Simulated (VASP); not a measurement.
# LiVO2 (R-3m) in VASP: a series of runs, part 2 of 2

VASP 6.6.1. Earlier steps stand in the parts before.

**5. Single point, PBEsol (7.94 Å³/atom)**

This run uses another cell than the first one, of 7.94 Å³/atom.

The input, INCAR:

```
SYSTEM = LiVO2
  PREC = Accurate
  ENCUT = 520
  EDIFF = 1E-7
  ISMEAR = 0
  SIGMA = 0.1
  LREAL = .False.
  LASPH = .True.
  NELM = 80
  ALGO = Normal
  ISIF = 2
  LWAVE = .False.
  LCHARG = .True.
  GGA = PS
  LELF = .True.
  LVHAR = .True.
  NBANDS = 22
```

The input, KPOINTS:

```
regular mesh
0
Gamma
  18 18 18
  0 0 0
```

The input, POSCAR:

```
LiVO2
1.0
    1.3678203205      0.7897114303      4.9017916235
   -1.3678203205      0.7897114303      4.9017916235
    0.0000000000     -1.5794228605      4.9017916235
Li V O
1 1 2
Direct
    0.0000000000      0.0000000000      0.0000000000
    0.5000000000      0.5000000000      0.5000000000
    0.2480295729      0.2480295729      0.2480295729
    0.7519704271      0.7519704271      0.7519704271
```

Potentials or basis: VASP PAW PBE potentials, release 64 (Li_sv, V_sv, O).

On the command line:

```
$ cat potpaw_PBE.64/Li_sv/POTCAR potpaw_PBE.64/V_sv/POTCAR potpaw_PBE.64/O/POTCAR > POTCAR
$ mpirun -np 1 vasp_std > vasp.out
```

OUTCAR:

```text
SYSTEM = LiVO2
   PREC = Accurate
   ENCUT = 520
   EDIFF = 1E-7
   ISMEAR = 0
   LREAL = .False.
   LASPH = .True.
   NELM = 80
   ISIF = 2
   GGA = PS

 ion  position               nearest neighbor table
   1  0.000  0.000  0.000-   4 2.02   4 2.02   3 2.02   3 2.02   4 2.02   3 2.02
   2  0.500  0.500  0.500-   3 1.98   3 1.98   4 1.98   4 1.98   3 1.98   4 1.98
   3  0.248  0.248  0.248-   2 1.98   2 1.98   2 1.98   1 2.02   1 2.02   1 2.02
   4  0.752  0.752  0.752-   2 1.98   2 1.98   2 1.98   1 2.02   1 2.02   1 2.02

  LATTYP: Found a trigonal (rhomboedric) cell.
 ALAT       =     5.1499648244
[... 800 lines left out ...]
  -------------------------------------------------------------------------------------
  Total        1.1712556      1.1712556      1.1559622     -0.0000000      0.0000000      0.0000000
  in kB       59.0688735     59.0688735     58.2975967     -0.0000000      0.0000000      0.0000000
  external PRESSURE =      58.8117812 kB  Pullay stress =       0.0000000 kB

 VOLUME and BASIS-vectors are now :
 -----------------------------------------------------------------------------
  energy-cutoff  :      520.00
  volume of cell :       31.77
      direct lattice vectors                 reciprocal lattice vectors
     1.367820320  0.789711430  4.901791624     0.365545088  0.211047555  0.068002347
    -1.367820320  0.789711430  4.901791624    -0.365545088  0.211047555  0.068002347
     0.000000000 -1.579422861  4.901791624     0.000000000 -0.422095110  0.068002347

 POSITION                                       TOTAL-FORCE (eV/Angst)
 -----------------------------------------------------------------------------------
      0.00000      0.00000      0.00000        -0.000000      0.000000      0.000000
      0.00000      0.00000      7.35269         0.000000      0.000000      0.000000
      0.00000      0.00000      3.64737        -0.000000      0.000000      0.049960
      0.00000      0.00000     11.05801        -0.000000     -0.000000     -0.049960
 -----------------------------------------------------------------------------------
    total drift:                                0.000000     -0.000000      0.000000

  FREE ENERGIE OF THE ION-ELECTRON SYSTEM (eV)
  ---------------------------------------------------
  free  energy   TOTEN  =       -31.2256487641 eV

  energy  without entropy=      -31.2151047588  energy(sigma->0) =      -31.22037676
```

OSZICAR:

```text
N       E                     dE             d eps       ncg     rms          rms(c)
DAV:   1     0.291006159514E+03    0.29101E+03   -0.15780E+04 25536   0.142E+03
DAV:   2    -0.231122255959E+02   -0.31412E+03   -0.30053E+03 28590   0.420E+02
DAV:   3    -0.376141264629E+02   -0.14502E+02   -0.14364E+02 30782   0.981E+01
DAV:   4    -0.380271580647E+02   -0.41303E+00   -0.41225E+00 37266   0.141E+01
DAV:   5    -0.380308386746E+02   -0.36806E-02   -0.36789E-02 30662   0.142E+00    0.316E+01
DAV:   6    -0.323182164236E+02    0.57126E+01   -0.36876E+01 33062   0.595E+01    0.105E+01
DAV:   7    -0.315699125809E+02    0.74830E+00   -0.13293E+01 28886   0.363E+01    0.116E+01
DAV:   8    -0.312792212304E+02    0.29069E+00   -0.20810E+00 31084   0.152E+01    0.199E+00
DAV:   9    -0.312319989162E+02    0.47222E-01   -0.15494E-01 29308   0.432E+00    0.511E-01
DAV:  10    -0.312275272430E+02    0.44717E-02   -0.11010E-02 33050   0.899E-01    0.527E-01
DAV:  11    -0.312256005680E+02    0.19267E-02   -0.57411E-03 36360   0.725E-01    0.583E-02
DAV:  12    -0.312256630290E+02   -0.62461E-04   -0.53236E-04 30138   0.171E-01    0.250E-02
DAV:  13    -0.312256523131E+02    0.10716E-04   -0.63144E-05 28994   0.608E-02    0.228E-02
DAV:  14    -0.312256488505E+02    0.34626E-05   -0.10255E-05 33122   0.253E-02    0.934E-03
DAV:  15    -0.312256487683E+02    0.82104E-07   -0.10431E-06 28898   0.701E-03    0.185E-03
DAV:  16    -0.312256487641E+02    0.42123E-08   -0.63821E-08 19916   0.233E-03
   1 F= -.31225649E+02 E0= -.31220377E+02  d E =-.105440E-01
```

stdout:

```text
POSCAR found type information on POSCAR LiV O
 POSCAR found :  3 types and       4 ions
 scaLAPACK will be used
 -----------------------------------------------------------------------------
|                                                                             |
|                                                                             |
|     You enforced a specific xc type in the INCAR file but a different       |
|     I HOPE YOU KNOW WHAT YOU ARE DOING!                                     |
|                                                                             |
 -----------------------------------------------------------------------------

 LDA part: xc-table for (Slater+PW92), standard interpolation
 POSCAR, INCAR and KPOINTS ok, starting setup
 FFT: planning ... GRIDC
 FFT: planning ... GRID_SOFT
 FFT: planning ... GRID
 WAVECAR not read
 entering main loop
```

It took 7 min on 1 thread of Intel Xeon 6975P-C (Granite Rapids), shared host; peak memory 0.54 GiB.

Results:

- Free energy: -31.2256 eV
- Largest force: 0.050 eV/Å
- Band gap on the k mesh: zero (bands 14 and 15 overlap by 0.84 eV)

Forces on the atoms (eV/Å):
```
Li   0.000  0.000  0.000
V    0.000  0.000  0.000
O    0.000  0.000  0.050
O    0.000  0.000 -0.050
```

Caveat: the cutoff is under 1.25 times the usual one of these potentials, so pressure, stress and relaxed cells hold a basis-set (Pulay) error; the PAW data sets were made with another functional, which shifts forces and pressure a little; the run has no spin polarisation; semilocal functionals often make such compounds metallic where correlation or magnetic order opens a gap, which also shifts bond lengths. With open d or f shells a metallic result of PBEsol can be an artefact of self-interaction; +U or a hybrid may open a gap.

**6. Overview**

```csv
cell,gap on the mesh (eV),largest force (eV/Å)
"a = 4.972 Å, angles 30.9°, 4 atoms, atomic positions A",none,0.05
"a = 5.032 Å, angles 30.9°, 4 atoms, atomic positions B",none,0.05
"a = 5.091 Å, angles 30.9°, 4 atoms, atomic positions C",none,0.05
"a = 5.150 Å, angles 30.8°, 4 atoms, atomic positions D",none,0.05
```

Alike in all rows: task single point; level PBEsol; potentials or basis VASP PAW PBE potentials, release 64 (Li_sv, V_sv, O); no spin polarisation; k mesh 18 × 18 × 18; cutoff (eV) 520; smearing gaussian 0.1 eV.

Caveats: the cutoff is under 1.25 times the usual one of these potentials, so pressure, stress and relaxed cells hold a basis-set (Pulay) error; the PAW data sets were made with another functional, which shifts forces and pressure a little; the run has no spin polarisation; semilocal functionals often make such compounds metallic where correlation or magnetic order opens a gap, which also shifts bond lengths.

Total energies depend on the potentials used, so only differences within one code and one set of settings carry meaning.
